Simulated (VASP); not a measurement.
# YSi2Rh2 (I4/mmm) in VASP: notebook

YSi2Rh2 is run at these levels: PBEsol, PBEsol+U; tasks: single point.

Everything below comes from runs of VASP 6.6.1. Logs are shortened: lines on timing, memory, paths and dates and some standing lists are left out, and cuts for length are marked.

### Step 1. The cell of the first run

It takes space group I4/mmm (No. 139, tetragonal). Conventional cell: a = 3.992 Å, b = 3.992 Å, c = 9.825 Å, α = 90.00°, β = 90.00°, γ = 90.00°. Within 3.2 Å of Rh (site symmetry -4m2) lie 4 Si at 2.34 Å and 4 Rh at 2.82 Å and 4 Y at 3.17 Å. Within 4.1 Å of Y (site symmetry 4/mmm) lie 10 Si at 3.08 to 3.68 Å and 8 Rh at 3.17 Å and 4 Y at 3.99 Å. Si (site symmetry 4mm) has 4 Rh at 2.34 Å and 1 Si at 2.46 Å and 4 Y at 3.08 Å within 3.1 Å.

### Step 2. Single point, PBEsol

The input, INCAR:

```
SYSTEM = YSi2Rh2
ALGO = Normal
EDIFF = 1E-7
ENCUT = 520
GGA = PS
ISIF = 2
ISMEAR = -1
LASPH = .TRUE.
LCHARG = .FALSE.
LREAL = .FALSE.
LWAVE = .FALSE.
NBANDS = 32
NELM = 80
PREC = Accurate
SIGMA = 0.1
```

The input, KPOINTS:

```
k-points
0
G
  5 5 5
  0 0 0
```

The input, POSCAR:

```
YSi2Rh2
1.0
    0.0000000000      3.9923960000      0.0000000000
    3.9923960000      0.0000000000      0.0000000000
    1.9961980000      1.9961980000     -4.9123440000
Rh Y Si
2 1 2
Direct
    0.7500000000      0.2500000000      0.5000000000
    0.2500000000      0.7500000000      0.5000000000
    0.0000000000      0.0000000000      0.0000000000
    0.3750000000      0.3750000000      0.2500000000
    0.6250000000      0.6250000000      0.7500000000
```

Potentials or basis: VASP PAW PBE potentials, release 64 (Rh_pv, Y_sv, Si).

Run with:

```sh
cat potpaw_PBE.64/Rh_pv/POTCAR potpaw_PBE.64/Y_sv/POTCAR potpaw_PBE.64/Si/POTCAR > POTCAR
mpirun -np 1 vasp_std > vasp.out
```

OUTCAR:

```text
SYSTEM = YSi2Rh2
   EDIFF = 1E-7
   ENCUT = 520
   GGA = PS
   ISIF = 2
   ISMEAR = -1
   LASPH = .TRUE.
   LREAL = .FALSE.
   NELM = 80
   PREC = Accurate

 ion  position               nearest neighbor table
   1  0.750  0.250  0.500-   4 2.34   4 2.34   5 2.34   5 2.34   2 2.82   2 2.82   2 2.82   2 2.82
                             3 3.17   3 3.17   3 3.17   3 3.17
   2  0.250  0.750  0.500-   4 2.34   4 2.34   5 2.34   5 2.34   1 2.82   1 2.82   1 2.82   1 2.82
                             3 3.17   3 3.17   3 3.17   3 3.17
   3  0.000  0.000  0.000-   5 3.08   5 3.08   5 3.08   4 3.08   5 3.08   4 3.08   4 3.08   4 3.08
                             2 3.17   1 3.17   2 3.17   1 3.17   1 3.17   2 3.17   2 3.17   1 3.17
   4  0.375  0.375  0.250-   1 2.34   2 2.34   2 2.34   1 2.34   5 2.46   3 3.08   3 3.08   3 3.08
                             3 3.08   3 3.68
   5  0.625  0.625  0.750-   2 2.34   1 2.34   1 2.34   2 2.34   4 2.46   3 3.08   3 3.08   3 3.08
                             3 3.08   3 3.68

  LATTYP: Found a body centered tetragonal cell.
 ALAT       =     3.9923960000
 C/A-ratio  =     2.4608500760

  Lattice vectors:

 A1 = (  -1.9961980000,   1.9961980000,   4.9123440000)
 A2 = (   1.9961980000,  -1.9961980000,   4.9123440000)
 A3 = (   1.9961980000,   1.9961980000,  -4.9123440000)

Analysis of symmetry for initial positions (statically):
=====================================================================
 Subroutine PRICEL returns:
 Original cell was already a primitive cell.

 Routine SETGRP: Setting up the symmetry group for a
 body centered tetragonal supercell.

 Subroutine GETGRP returns: Found 16 space group operations
 (whereof 16 operations were pure point group operations)
 out of a pool of 16 trial point group operations.

The static configuration has the point symmetry D_4h.

Analysis of symmetry for dynamics (positions and initial velocities):
=====================================================================
 Subroutine PRICEL returns:
 Original cell was already a primitive cell.

 Routine SETGRP: Setting up the symmetry group for a
 body centered tetragonal supercell.

 Subroutine GETGRP returns: Found 16 space group operations
 (whereof 16 operations were pure point group operations)
 out of a pool of 16 trial point group operations.

The dynamic configuration has the point symmetry D_4h.

 Subroutine INISYM returns: Found 16 space group operations
 (whereof 16 operations are pure point group operations),
 and found     1 'primitive' translations

----------------------------------------------------------------------------------------

                                     Primitive cell

  volume of cell :      78.2990

  direct lattice vectors                    reciprocal lattice vectors
     0.000000000  3.992396000  0.000000000     0.000000000  0.250476155  0.101784403
     3.992396000  0.000000000  0.000000000     0.250476155  0.000000000  0.101784403
     1.996198000  1.996198000 -4.912344000     0.000000000  0.000000000 -0.203568805

  length of vectors
     3.992396000  3.992396000  5.665751185     0.270367100  0.270367100  0.203568805

  position of ions in fractional coordinates (direct lattice)
     0.750000000  0.250000000  0.500000000
     0.250000000  0.750000000  0.500000000
     0.000000000  0.000000000  0.000000000
     0.375000000  0.375000000  0.250000000
     0.625000000  0.625000000  0.750000000

  ion indices of the primitive-cell ions
   primitive index   ion index
                 1           1
                 2           2
                 3           3
                 4           4
                 5           5

----------------------------------------------------------------------------------------

 KPOINTS: k-points

Automatic generation of k-mesh.
 Grid dimensions read from file:
 generate k-points for:    5    5    5

 Generating k-lattice:

  Cartesian coordinates                     Fractional coordinates (reciprocal lattice)
     0.000000000  0.050095231  0.020356881     0.200000000  0.000000000  0.000000000
     0.050095231  0.000000000  0.020356881     0.000000000  0.200000000  0.000000000
     0.000000000  0.000000000 -0.040713761     0.000000000  0.000000000  0.200000000

  Length of vectors
     0.054073420  0.054073420  0.040713761

  Shift w.r.t. Gamma in fractional coordinates (k-lattice)
     0.000000000  0.000000000  0.000000000

 Subroutine IBZKPT returns following result:
 ===========================================

 Found     18 irreducible k-points:

 Following reciprocal coordinates:
            Coordinates               Weight
  0.000000  0.000000  0.000000      1.000000
  0.200000  0.000000  0.000000      8.000000
  0.400000  0.000000  0.000000      8.000000
  0.200000  0.200000  0.000000      8.000000
  0.400000  0.200000  0.000000     16.000000
 -0.400000  0.200000 -0.000000     16.000000
[... 10 lines left out ...]
  0.000000  0.000000  0.400000      2.000000
 -0.200000  0.000000  0.400000      4.000000
   k-points           NKPTS =     18   k-points in BZ     NKDIM =     18   number of bands    NBANDS=     32
   number of dos      NEDOS =    301   number of ions     NIONS =      5
   total plane-waves  NPLWV =  37800
   dimension x,y,z NGX =    30 NGY =   30 NGZ =   42
   dimension x,y,z NGXF=    60 NGYF=   60 NGZF=   84
   ions per type =               2   1   2
   NGX,Y,Z   is equivalent  to a cutoff of  12.49, 12.49, 12.32 a.u.
   NGXF,Y,Z  is equivalent  to a cutoff of  24.98, 24.98, 24.65 a.u.
 SYSTEM =  YSi2Rh2
   PREC   = accura    normal or accurate (medium, high low for compatibility)
   ISTART =      0    job   : 0-new  1-cont  2-samecut
   ICHARG =      2    charge: 1-file 2-atom 10-const
   ISPIN  =      1    spin polarized calculation?
   LNONCOLLINEAR =      F non collinear calculations
   LSORBIT =      F    spin-orbit coupling
   LASPH  =      T    aspherical Exc in radial PAW
   ENCUT  =  520.0 eV  38.22 Ry    6.18 a.u.   7.42  7.42 10.53*2*pi/ulx,y,z
   NELM   =     80;   NELMIN=  2; NELMDL= -5     # of ELM steps
   EDIFF  = 0.1E-06   stopping-criterion for ELM
   LREAL  =      F    real-space projection
   EDIFFG = 0.1E-05   stopping-criterion for IOM
   NSW    =      0    number of steps for IOM
   IBRION =     -1    ionic relax: 0-MD 1-quasi-New 2-CG
   NFREE  =      0    steps in history (QN), initial steepest desc. (CG)
   ISIF   =      2    stress and relaxation
   ISYM   =      2    0-nonsym 1-usesym 2-fastsym
   POTIM  = 0.5000    time-step for ionic-motion
   TEBEG  =    0.0;   TEEND  =   0.0 temperature during run
   PSTRESS=    0.0 pullay stress
   NELECT =      49.0000    total number of electrons
   NUPDOWN=      -1.0000    fix difference up-down
   EMIN   =  10.00;   EMAX   =-10.00  energy-range for DOS
   EFERMI =   0.00;   METHOD = LEGACY
   ISMEAR =    -1;   SIGMA  =   0.10  broadening in eV -4-tet -1-fermi 0-gaus
   EFERMI_NEDOS =   21; number of points for ismear=-14 and -15
   IALGO  =     38    algorithm
   IMIX   =      4    mixing-type and parameters
     AMIX     =   0.40;   BMIX     =  1.00
     AMIX_MAG =   1.60;   BMIX_MAG =  1.00
  volume/ion in A,a.u.               =      15.66       105.68
  Fermi-wavevector in a.u.,A,eV,Ry     =   1.400301  2.646186 26.678903  1.960844
  Thomas-Fermi vector in A             =   2.523275
   LORBIT       =      0    0 simple, 1 ext, 2 COOP (PROOUT), +10 PAW based schemes
   GGA     = PS    functional components
   LHFCALC =     F    Hartree Fock is set to
   AEXX    =    0.0000 exact exchange contribution
   IVDW    =     0    specifies the selected vdW correction
   LEPSILON=     F    determine dielectric tensor
   LRPA    =     F    only Hartree local field effects (RPA)
 non-spin polarized calculation
  energy-cutoff  :      520.00
  volume of cell :       78.30
 maximum number of plane-waves:      2131
 NGX is ok and might be reduce to    30
   NGX = 15   NGY = 15   NGZ = 21

 number of electron      48.9999993 magnetization

 Free energy of the ion-electron system (eV)
  ---------------------------------------------------
  ext. energy  EPLUGINS =         0.00000000
  ---------------------------------------------------
  free energy    TOTEN  =       -40.49342174 eV

  energy without entropy =      -40.42207958  energy(sigma->0) =      -40.45775066

 E-fermi :   9.2198     XC(G=0): -12.1926

 val. band max:        9.2122806715   @ k =   0.0000   0.0000   0.0000
 cond. band min:       9.2215685174   @ k =  -0.2000   0.0000   0.2000
 fundamental gap:      0.0092878460
 Fermi energy:         9.2198486575

 k-point     1 :       0.0000    0.0000    0.0000
  band No.  band energies     occupation
      1     -37.7365      2.00000
      2     -37.7365      2.00000
      3     -37.5090      2.00000
      4     -37.5090      2.00000
      5     -37.4939      2.00000
      6     -37.4398      2.00000
[... 24 lines left out ...]
     31      13.7978      0.00000
     32      15.0863      0.00000

 k-point     2 :       0.2000    0.0000    0.0000
  band No.  band energies     occupation
      1     -37.7168      2.00000
      2     -37.7150      2.00000
      3     -37.5328      2.00000
      4     -37.5310      2.00000
      5     -37.4886      2.00000
      6     -37.4447      2.00000
[... 24 lines left out ...]
     31      14.0386      0.00000
     32      14.8344      0.00000

 k-point     3 :       0.4000    0.0000    0.0000
  band No.  band energies     occupation
      1     -37.6632      2.00000
      2     -37.6585      2.00000
      3     -37.5930      2.00000
      4     -37.5882      2.00000
      5     -37.4749      2.00000
      6     -37.4581      2.00000
[... 24 lines left out ...]
     31      13.7995      0.00000
     32      14.9450      0.00000

 k-point     4 :       0.2000    0.2000    0.0000
  band No.  band energies     occupation
      1     -37.7476      2.00000
      2     -37.6508      2.00000
      3     -37.5997      2.00000
      4     -37.5011      2.00000
      5     -37.4845      2.00000
      6     -37.4487      2.00000
[... 24 lines left out ...]
     31      14.2730      0.00000
     32      14.5568      0.00000

 k-point     5 :       0.4000    0.2000    0.0000
  band No.  band energies     occupation
      1     -37.7334      2.00000
      2     -37.6771      2.00000
      3     -37.5759      2.00000
      4     -37.5185      2.00000
      5     -37.4732      2.00000
      6     -37.4593      2.00000
[... 374 lines left out ...]
     31      13.1524      0.00000
     32      14.9260      0.00000

 k-point    16 :      -0.2000   -0.2000    0.2000
  band No.  band energies     occupation
      1     -37.7477      2.00000
      2     -37.6509      2.00000
      3     -37.5996      2.00000
      4     -37.5011      2.00000
      5     -37.4850      2.00000
      6     -37.4486      2.00000
[... 24 lines left out ...]
     31      13.4876      0.00000
     32      14.4149      0.00000

 k-point    17 :       0.0000    0.0000    0.4000
  band No.  band energies     occupation
      1     -37.7365      2.00000
      2     -37.7365      2.00000
      3     -37.5090      2.00000
      4     -37.5090      2.00000
      5     -37.4951      2.00000
      6     -37.4396      2.00000
[... 24 lines left out ...]
     31      14.0880      0.00000
     32      14.3480      0.00000

 k-point    18 :      -0.2000    0.0000    0.4000
  band No.  band energies     occupation
      1     -37.7169      2.00000
      2     -37.7150      2.00000
      3     -37.5328      2.00000
      4     -37.5309      2.00000
      5     -37.4897      2.00000
      6     -37.4446      2.00000
[... 24 lines left out ...]
     31      13.6095      0.00000
     32      14.5552      0.00000

------------------------ aborting loop because EDIFF is reached ----------------------------------------

  FORCE on cell =-STRESS in cart. coord.  units (eV):
  Direction    XX          YY          ZZ          XY          YZ          ZX
  --------------------------------------------------------------------------------------
  -------------------------------------------------------------------------------------
  Total        2.4017040      2.4017040      2.4908236      0.0000000      0.0000000     -0.0000000
  in kB       49.1444040     49.1444040     50.9679958      0.0000000      0.0000000     -0.0000000
  external PRESSURE =      49.7522679 kB  Pullay stress =       0.0000000 kB

 VOLUME and BASIS-vectors are now :
 -----------------------------------------------------------------------------
  energy-cutoff  :      520.00
  volume of cell :       78.30
      direct lattice vectors                 reciprocal lattice vectors
     0.000000000  3.992396000  0.000000000     0.000000000  0.250476155  0.101784403
     3.992396000  0.000000000  0.000000000     0.250476155  0.000000000  0.101784403
     1.996198000  1.996198000 -4.912344000     0.000000000  0.000000000 -0.203568805

 POSITION                                       TOTAL-FORCE (eV/Angst)
 -----------------------------------------------------------------------------------
      1.99620      3.99240     -2.45617        -0.000000      0.000000     -0.000000
      3.99240      1.99620     -2.45617         0.000000     -0.000000      0.000000
      0.00000      0.00000      0.00000         0.000000      0.000000      0.000000
      1.99620      1.99620     -1.22809         0.000000      0.000000      0.819383
      3.99240      3.99240     -3.68426         0.000000      0.000000     -0.819383
 -----------------------------------------------------------------------------------
    total drift:                                0.000000     -0.000000     -0.000000

  FREE ENERGIE OF THE ION-ELECTRON SYSTEM (eV)
  ---------------------------------------------------
  free  energy   TOTEN  =       -40.4934217396 eV

  energy  without entropy=      -40.4220795798  energy(sigma->0) =      -40.45775066
```

Wall time 85 s (1 thread of Intel Xeon 8259CL, shared host); peak memory 0.22 GiB.

Results:

| Item | Value |
| --- | --- |
| Free energy | -40.4934 eV |
| Pressure | 5.0 GPa |
| Largest force | 0.819 eV/Å |
| Band gap on the k mesh | zero (an odd number of electrons rules out a gap without spin polarisation) |

Forces on the atoms (eV/Å):
```
Rh   0.000  0.000  0.000
Rh   0.000  0.000  0.000
Y    0.000  0.000  0.000
Si   0.000  0.000  0.819
Si   0.000  0.000 -0.819
```

Stress tensor (GPa, compression positive):
```
4.91 0.00 0.00
0.00 4.91 0.00
0.00 0.00 5.10
```

Caveat: the cell stands under pressure; the PAW data sets were made with another functional, which shifts forces and pressure a little.

### Step 3. Single point, PBEsol+U

The input, INCAR:

```
ALGO = Normal
EDIFF = 1E-6
ENCUT = 520
GGA = PS
ISIF = 2
ISMEAR = -1
LASPH = True
LCHARG = False
LDAU = True
LDAUJ = 0 0 0
LDAUL = -1 2 -1
LDAUPRINT = 1
LDAUTYPE = 2
LDAUU = 0 1 0
LMAXMIX = 4
LREAL = False
LWAVE = False
NBANDS = 32
NELM = 150
PREC = Accurate
SIGMA = 0.1
```

The input, KPOINTS:

```
k-points
0
Gamma
  5 5 5
```

POSCAR is that of step 2.

Potentials or basis: VASP PAW PBE potentials, release 64 (Rh_pv, Y_sv, Si).

Run with:

```sh
cat potpaw_PBE.64/Rh_pv/POTCAR potpaw_PBE.64/Y_sv/POTCAR potpaw_PBE.64/Si/POTCAR > POTCAR
mpirun -np 1 vasp_std > vasp.out
```

Run time: 97 s. Hardware: 1 thread of Intel Xeon 8259CL, shared host; peak memory 0.22 GiB.

The run converged. Its results:

```
Free energy            : -40.0382 eV
Pressure               : 6.1 GPa
Largest force          : 0.774 eV/Å
Band gap on the k mesh : zero (an odd number of electrons rules out a gap without spin polarisation)
```

Forces in eV/Å, atoms in the order of the input:
```
Rh   0.000  0.000  0.000
Rh   0.000  0.000  0.000
Y    0.000  0.000  0.000
Si   0.000  0.000  0.774
Si   0.000  0.000 -0.774
```

Stress tensor (GPa, compression positive):
```
6.10 0.00 0.00
0.00 6.10 0.00
0.00 0.00 6.02
```

Levels at points of the mesh, in eV from the Fermi level:
```
           k point  band 22  band 23  band 24  band 25  band 26  band 27  band 28  band 29
(0.00, 0.00, 0.00)    -1.41    -0.92    -0.92    -0.48    -0.02     2.40     2.40     2.98
```

Eigenvalues of the final occupation matrices:
```csv
site,spin,trace,eigenvalues
site 3 d,1,0.50,0.07 0.09 0.10 0.12 0.12
site 3 d,2,0.50,0.07 0.09 0.10 0.12 0.12
```

Caveat: the cell stands under pressure; the PAW data sets were made with another functional, which shifts forces and pressure a little; U without spin polarisation on a metal has little footing; the U is typed as a test and isn't derived for this compound.
